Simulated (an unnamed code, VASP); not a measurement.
**CaHCl in two plane-wave programs**

One calculation is typed for both programs; each brings its own data sets and cutoff. How far apart do they land? The structure shown is the end of the VASP relaxation below.

Program: the unnamed code. Level of theory: plane waves, with VASP 6.6.1 beside it; single point at LDA and band structure at LDA. Results are calculated unless marked as measured.

## 1. Set-up

The cell holds 18 atoms: 6 Cl, 6 Ca and 6 H. Cell: a = 3.851 Å, b = 3.851 Å, c = 32.907 Å, α = 90.0°, β = 90.0°, γ = 90.0°. It derives from CaHCl. As first built, before any earlier steps moved the atoms (in the runner's words): kind sheets cut from a layered crystal; sheets 3. Vacuum lies along c.

## 2. VASP: relaxation, LDA

This run makes the geometry at which the two programs are then compared.

Lines of VASP's logs that name or quote its potential files are left out.

INCAR

```
SYSTEM = CaHCl
PREC = Normal
ENCUT = 300
EDIFF = 1E-05
NELM = 120
ISMEAR = 0
SIGMA = 0.05
LREAL = Auto
ALGO = Fast
GGA = CA
NBANDS = 66
LORBIT = 11
LWAVE = .FALSE.
LCHARG = .FALSE.
KPAR = 4
IBRION = 2
NSW = 40
ISIF = 2
EDIFFG = -0.03
POTIM = 0.4
MAXMIX = 40
IDIPOL = 3
LDIPOL = .TRUE.
DIPOL = 0.5 0.5 0.5
```

POSCAR

```
CaHCl
1.0
    3.8510000000      0.0000000000      0.0000000000
    0.0000000000      3.8510000000      0.0000000000
    0.0000000000      0.0000000000     32.9072100000
Cl Ca H
6 6 6
Direct
    0.5000000000      0.0000000000      0.7720864210
    0.0000000000      0.5000000000      0.6449042630
    0.5000000000      0.0000000000      0.5635910790
    0.0000000000      0.5000000000      0.4364089210
    0.5000000000      0.0000000000      0.3550957370
    0.0000000000      0.5000000000      0.2279135790
    0.0000000000      0.5000000000      0.7389356620
    0.5000000000      0.0000000000      0.6780550220
    0.0000000000      0.5000000000      0.5304403200
    0.5000000000      0.0000000000      0.4695596800
    0.0000000000      0.5000000000      0.3219449780
    0.5000000000      0.0000000000      0.2610643380
    0.5000000000      0.5000000000      0.7084953420
    0.0000000000      0.0000000000      0.7084953420
    0.5000000000      0.5000000000      0.5000000000
    0.0000000000      0.0000000000      0.5000000000
    0.5000000000      0.5000000000      0.2915046580
    0.0000000000      0.0000000000      0.2915046580
```

KPOINTS

```
Automatic mesh
0
Gamma
6 6 1
0 0 0
```

Potentials, in the order of the species: Cl, Ca_pv and H (LDA family, release 64).

Launch:

```bash
$ mpirun -np 4 vasp_std
```

Numbers of over 12 decimals in the logs are rounded to 6 here.

The program printed:

```text
[banner, memory and clock lines left out]
running    4 mpi-ranks, on    1 nodes
 distrk:  each k-point on    1 cores,    4 groups
 distr:  one band on    1 cores,    1 groups

 POSCAR found type information on POSCAR ClCaH
 POSCAR found :  3 types and      18 ions
 LDA part: xc-table for (Slater(with rela. corr.)+CA(PZ))
 , standard interpolation
 POSCAR, INCAR and KPOINTS ok, starting setup
 FFT: planning ... GRIDC
 FFT: planning ... GRID_SOFT
 FFT: planning ... GRID
 WAVECAR not read
 entering main loop
       N       E                     dE             d eps       ncg     rms          rms(c)
DAV:   1     0.127585641614E+04    0.12759E+04   -0.24209E+04  1654   0.153E+03
DAV:   2     0.324413210551E+03   -0.95144E+03   -0.91616E+03  1320   0.526E+02
DAV:   3    -0.210908219151E+02   -0.34550E+03   -0.32963E+03  1872   0.232E+02
DAV:   4    -0.774604207012E+02   -0.56370E+02   -0.55590E+02  2088   0.111E+02
DAV:   5    -0.801198062041E+02   -0.26594E+01   -0.26442E+01  2048   0.296E+01    0.124E+01
RMM:   6    -0.763706516633E+02    0.37492E+01   -0.58814E+00  1853   0.113E+01    0.651E+00
RMM:   7    -0.751726748446E+02    0.11980E+01   -0.82350E+00  2011   0.866E+00    0.184E+00
RMM:   8    -0.751621631840E+02    0.10512E-01   -0.49006E-01  1861   0.435E+00    0.956E-01
RMM:   9    -0.751667118624E+02   -0.45487E-02   -0.22992E-01  2040   0.195E+00    0.321E-01
RMM:  10    -0.751695843312E+02   -0.28725E-02   -0.40706E-02  1972   0.885E-01    0.218E-01
RMM:  11    -0.751723583060E+02   -0.27740E-02   -0.15783E-02  1991   0.534E-01    0.102E-01
RMM:  12    -0.751728622871E+02   -0.50398E-03   -0.51372E-03  2077   0.314E-01    0.747E-02
RMM:  13    -0.751746138319E+02   -0.17515E-02   -0.23287E-03  2058   0.189E-01    0.405E-02
RMM:  14    -0.751748900926E+02   -0.27626E-03   -0.89620E-04  2061   0.114E-01    0.192E-02
RMM:  15    -0.751755569645E+02   -0.66687E-03   -0.41472E-04  1814   0.826E-02    0.131E-02
RMM:  16    -0.751756520728E+02   -0.95108E-04   -0.15910E-04  1576   0.579E-02    0.659E-03
RMM:  17    -0.751757495296E+02   -0.97457E-04   -0.73530E-05  1377   0.416E-02    0.458E-03
RMM:  18    -0.751758129834E+02   -0.63454E-04   -0.49055E-05  1246   0.398E-02    0.480E-03
RMM:  19    -0.751758294114E+02   -0.16428E-04   -0.19955E-05  1086   0.295E-02    0.539E-03
RMM:  20    -0.751758811206E+02   -0.51709E-04   -0.17958E-05  1056   0.294E-02    0.441E-03
RMM:  21    -0.751759111092E+02   -0.29989E-04   -0.19123E-05   979   0.230E-02    0.226E-03
RMM:  22    -0.751759165082E+02   -0.53990E-05   -0.15258E-05   954   0.249E-02
   1 F= -.75175917E+02 E0= -.75175917E+02  d E =-.751759E+02
[... from here on, the cycles between the ionic steps are left out ...]
   2 F= -.75386376E+02 E0= -.75386376E+02  d E =-.210460E+00
  23 F= -.76383592E+02 E0= -.76383592E+02  d E =-.195237E-01
  24 F= -.76386313E+02 E0= -.76386313E+02  d E =-.222446E-01
  25 F= -.76387314E+02 E0= -.76387314E+02  d E =-.232458E-01
  26 F= -.76387287E+02 E0= -.76387287E+02  d E =-.232185E-01
  27 F= -.76389406E+02 E0= -.76389406E+02  d E =-.211897E-02
  28 F= -.76389729E+02 E0= -.76389729E+02  d E =-.244213E-02
[...]
WARNING in EDDRMM: call to ZHEGV failed, returncode =   6  3     46
  29 F= -.76389690E+02 E0= -.76389690E+02  d E =-.240299E-02
  30 F= -.76389738E+02 E0= -.76389738E+02  d E =-.245164E-02
  31 F= -.76389721E+02 E0= -.76389721E+02  d E =-.243386E-02
 curvature:  -1.25 expect dE=-0.379E-03 dE for cont linesearch -0.706E-04
 ZBRENT: accuracy reached
 trial: gam= 0.06034 g(F)=  0.304E-03 g(S)=  0.000E+00 ort = 0.241E-03 (trialstep = 0.337E+01)
 search vector abs. value=  0.336E-03
 bond charge predicted
       N       E                     dE             d eps       ncg     rms          rms(c)
DAV:   1    -0.763875944082E+02    0.21233E-02   -0.21584E-01  1926   0.250E+00    0.179E-01
RMM:   2    -0.763905598907E+02   -0.29655E-02   -0.29503E-02  1941   0.771E-01    0.202E-01
RMM:   3    -0.763902277486E+02    0.33214E-03   -0.45761E-03  1944   0.355E-01    0.102E-01
RMM:   4    -0.763904287267E+02   -0.20098E-03   -0.96206E-04  1871   0.183E-01    0.892E-02
RMM:   5    -0.763902955439E+02    0.13318E-03   -0.39811E-04  1950   0.836E-02    0.930E-02
RMM:   6    -0.763902810752E+02    0.14469E-04   -0.25884E-04  1717   0.547E-02    0.740E-02
RMM:   7    -0.763903475481E+02   -0.66473E-04   -0.18584E-04  1568   0.496E-02    0.843E-02
RMM:   8    -0.763903519469E+02   -0.43988E-05   -0.50579E-05  1449   0.420E-02
  32 F= -.76390352E+02 E0= -.76390352E+02  d E =-.631443E-03
 trial-energy change:   -0.000631  1 .order   -0.000668   -0.001073   -0.000264
 step:   4.4718(harm=  4.4718)  dis= 0.00823  next Energy=   -76.390432 (dE=-0.711E-03)
 reached required accuracy - stopping structural energy minimisation
```

OUTCAR, selected parts (step 2):

```text
ion  position               nearest neighbor table
   1  0.500  0.000  0.772-   7 2.93   7 2.93   7 2.93   7 2.93   8 3.09
   2  0.000  0.500  0.645-   8 2.93   8 2.93   8 2.93   8 2.93   7 3.09
   3  0.500  0.000  0.564-   9 2.93   9 2.93   9 2.93   9 2.93  10 3.09
   4  0.000  0.500  0.436-  10 2.93  10 2.93  10 2.93  10 2.93   9 3.09
   5  0.500  0.000  0.355-  11 2.93  11 2.93  11 2.93  11 2.93  12 3.09
   6  0.000  0.500  0.228-  12 2.93  12 2.93  12 2.93  12 2.93  11 3.09
   7  0.000  0.500  0.739-  13 2.17  14 2.17  14 2.17  13 2.17   1 2.93   1 2.93   1 2.93   1 2.93
                             2 3.09   8 3.38   8 3.38   8 3.38   8 3.38
   8  0.500  0.000  0.678-  13 2.17  14 2.17  13 2.17  14 2.17   2 2.93   2 2.93   2 2.93   2 2.93
                             1 3.09   7 3.38   7 3.38   7 3.38   7 3.38
   9  0.000  0.500  0.530-  15 2.17  16 2.17  16 2.17  15 2.17   3 2.93   3 2.93   3 2.93   3 2.93
                             4 3.09  10 3.38  10 3.38  10 3.38  10 3.38
  10  0.500  0.000  0.470-  15 2.17  16 2.17  15 2.17  16 2.17   4 2.93   4 2.93   4 2.93   4 2.93
                             3 3.09   9 3.38   9 3.38   9 3.38   9 3.38
  11  0.000  0.500  0.322-  17 2.17  18 2.17  18 2.17  17 2.17   5 2.93   5 2.93   5 2.93   5 2.93
                             6 3.09  12 3.38  12 3.38  12 3.38  12 3.38
  12  0.500  0.000  0.261-  17 2.17  18 2.17  17 2.17  18 2.17   6 2.93   6 2.93   6 2.93   6 2.93
                             5 3.09  11 3.38  11 3.38  11 3.38  11 3.38
  13  0.500  0.500  0.708-   8 2.17   8 2.17   7 2.17   7 2.17
  14  0.000  0.000  0.708-   8 2.17   8 2.17   7 2.17   7 2.17
  15  0.500  0.500  0.500-   9 2.17  10 2.17  10 2.17   9 2.17
  16  0.000  0.000  0.500-   9 2.17  10 2.17   9 2.17  10 2.17
  17  0.500  0.500  0.292-  11 2.17  11 2.17  12 2.17  12 2.17
  18  0.000  0.000  0.292-  11 2.17  11 2.17  12 2.17  12 2.17

  LATTYP: Found a simple tetragonal cell.
 ALAT       =     3.8510000000
 C/A-ratio  =     8.5451077642

 Subroutine GETGRP returns: Found 16 space group operations
 (whereof  8 operations were pure point group operations)

The static configuration has the point symmetry D_2d.
 The point group associated with its full space group is D_4h.

 Found     10 irreducible k-points:

   k-points           NKPTS =     10   k-points in BZ     NKDIM =     10   number of bands    NBANDS=     66

   dimension x,y,z NGX =    16 NGY =   16 NGZ =  140
   dimension x,y,z NGXF=    32 NGYF=   32 NGZF=  280

   ENCUT  =  300.0 eV  22.05 Ry    4.70 a.u.   5.44  5.44 46.47*2*pi/ulx,y,z

   NELECT =      96.0000    total number of electrons

 k-points in reciprocal lattice and weights: Automatic mesh
   0.00000000  0.00000000  0.00000000       0.028
   0.16666667  0.00000000  0.00000000       0.111
   0.33333333  0.00000000  0.00000000       0.111
   0.50000000  0.00000000  0.00000000       0.056
   0.16666667  0.16666667  0.00000000       0.111
   0.33333333  0.16666667  0.00000000       0.222
   0.50000000  0.16666667  0.00000000       0.111
   0.33333333  0.33333333  0.00000000       0.111
   0.50000000  0.33333333  0.00000000       0.111
   0.50000000  0.50000000  0.00000000       0.028

 dipolmoment           0.000000      0.000000      0.000000 electrons x Angstroem

 average (electrostatic) potential at core
       1 -99.4671       2 -99.8303       3 -99.8238       4 -99.8238       5 -99.8303
       6 -99.4671       7 -49.5820       8 -49.4091       9 -49.4263      10 -49.4263
      11 -49.4091      12 -49.5820      13 -34.1358      14 -34.1358      15 -34.1156
      16 -34.1156      17 -34.1358      18 -34.1358

 E-fermi :  -1.2063

 k-point     1 :       0.0000    0.0000    0.0000
  band No.  band energies     occupation
    ...
     44      -1.9440      2.00000
     45      -1.6368      2.00000
     46      -1.6040      2.00000
     47      -1.5940      2.00000
     48      -1.5474      2.00000
     49       2.2294      0.00000
     50       2.4812      0.00000
     51       2.6809      0.00000
     52       3.1506      0.00000
     53       3.2100      0.00000
    ...

 k-point     2 :       0.1667    0.0000    0.0000
  band No.  band energies     occupation
    ...
     44      -1.8382      2.00000
     45      -1.7092      2.00000
     46      -1.5693      2.00000
     47      -1.5263      2.00000
     48      -1.4819      2.00000
     49       2.7144      0.00000
     50       2.8796      0.00000
     51       3.0253      0.00000
     52       3.1301      0.00000
     53       3.2466      0.00000
    ...

 k-point     3 :       0.3333    0.0000    0.0000
  band No.  band energies     occupation
    ...
     44      -1.8564      2.00000
     45      -1.7588      2.00000
     46      -1.6625      2.00000
     47      -1.5760      2.00000
     48      -1.5491      2.00000
     49       3.1750      0.00000
     50       3.2656      0.00000
     51       3.4513      0.00000
     52       3.4641      0.00000
     53       3.5271      0.00000
    ...

  Total       -9.4722900     -9.4722900     -1.9477006      0.0000000      0.0000000     -0.0000000
  in kB      -31.0976425    -31.0976425     -6.3943246      0.0000000      0.0000000     -0.0000000
  external PRESSURE =     -22.8632032 kB  Pullay stress =       0.0000000 kB

  energy-cutoff  :      300.00
  volume of cell :      488.02
      direct lattice vectors                 reciprocal lattice vectors
     3.851000000  0.000000000  0.000000000     0.259672812  0.000000000  0.000000000
     0.000000000  3.851000000  0.000000000     0.000000000  0.259672812  0.000000000
     0.000000000  0.000000000 32.907210000     0.000000000  0.000000000  0.030388477

 POSITION                                       TOTAL-FORCE (eV/Angst)
 -----------------------------------------------------------------------------------
      1.92550      0.00000     25.13180        -0.000000     -0.000000     -0.013655
      3.85100      1.92550     20.60710        -0.000000      0.000000     -0.010256
      1.92550      3.85100     18.69131         0.000000      0.000000      0.003791
      3.85100      1.92550     14.21590         0.000000     -0.000000     -0.003791
      1.92550      0.00000     12.30011        -0.000000     -0.000000      0.010256
      0.00000      1.92550      7.77541        -0.000000      0.000000      0.013655
      0.00000      1.92550     24.07437        -0.000000      0.000000     -0.017356
      1.92550      0.00000     21.58368        -0.000000     -0.000000      0.004730
      0.00000      1.92550     17.71545        -0.000000     -0.000000     -0.004842
      1.92550      0.00000     15.19176         0.000000     -0.000000      0.004842
      0.00000      1.92550     11.32353        -0.000000      0.000000     -0.004730
      1.92550      0.00000      8.83284        -0.000000     -0.000000      0.017356
      1.92550      1.92550     22.83315        -0.000000     -0.000000      0.000958
      3.85100      0.00000     22.83315        -0.000000     -0.000000      0.000958
      1.92550      1.92550     16.45360        -0.000000     -0.000000     -0.000000
      3.85100      0.00000     16.45360        -0.000000     -0.000000     -0.000000
      1.92550      1.92550     10.07406        -0.000000     -0.000000     -0.000958
      0.00000      0.00000     10.07406        -0.000000     -0.000000     -0.000958
 -----------------------------------------------------------------------------------
    total drift:                                0.000000      0.000000      0.000000

  FREE ENERGIE OF THE ION-ELECTRON SYSTEM (eV)
  ---------------------------------------------------
  free  energy   TOTEN  =       -76.3903519469 eV

  energy  without entropy=      -76.3903519469  energy(sigma->0) =      -76.39035195

 reached required accuracy - stopping structural energy minimisation

 vacuum level on the upper side and lower side of the slab         4.675         4.675

 total charge
# of ion       s       p       d       tot
------------------------------------------
    1        1.587   3.531   0.000   5.117
    2        1.589   3.552   0.000   5.141
    3        1.589   3.552   0.000   5.141
    4        1.589   3.552   0.000   5.141
    5        1.589   3.552   0.000   5.141
    6        1.587   3.531   0.000   5.117
    7        0.193   6.154   0.496   6.843
    8        0.200   6.168   0.535   6.903
    9        0.199   6.167   0.532   6.898
   10        0.199   6.167   0.532   6.898
   11        0.200   6.168   0.535   6.903
   12        0.193   6.154   0.496   6.843
   13        0.537   0.002   0.000   0.539
   14        0.537   0.002   0.000   0.539
   15        0.536   0.002   0.000   0.537
   16        0.536   0.002   0.000   0.537
   17        0.537   0.002   0.000   0.539
   18        0.537   0.002   0.000   0.539
--------------------------------------------------
tot         13.934  58.259   3.125  75.318

[... 3 further parts left out ...]
```

The run keeps the 16 symmetry operations of its start, so it cannot find a distortion of lower symmetry.

(Continued in part 2 of 3.)

[Lines on the potential files, build, host, timing and source positions are cut from VASP's logs without a mark.]

[Logs are printed without paths, hosts, clocks, repeated set-up lines and the standing remarks that a program may print on its own settings, such as how far it seeks lower states.]

[Hosts, paths, dates, database ids (printed as entryN), source tags and the programs' standing remarks are cut or masked in the printed files.]
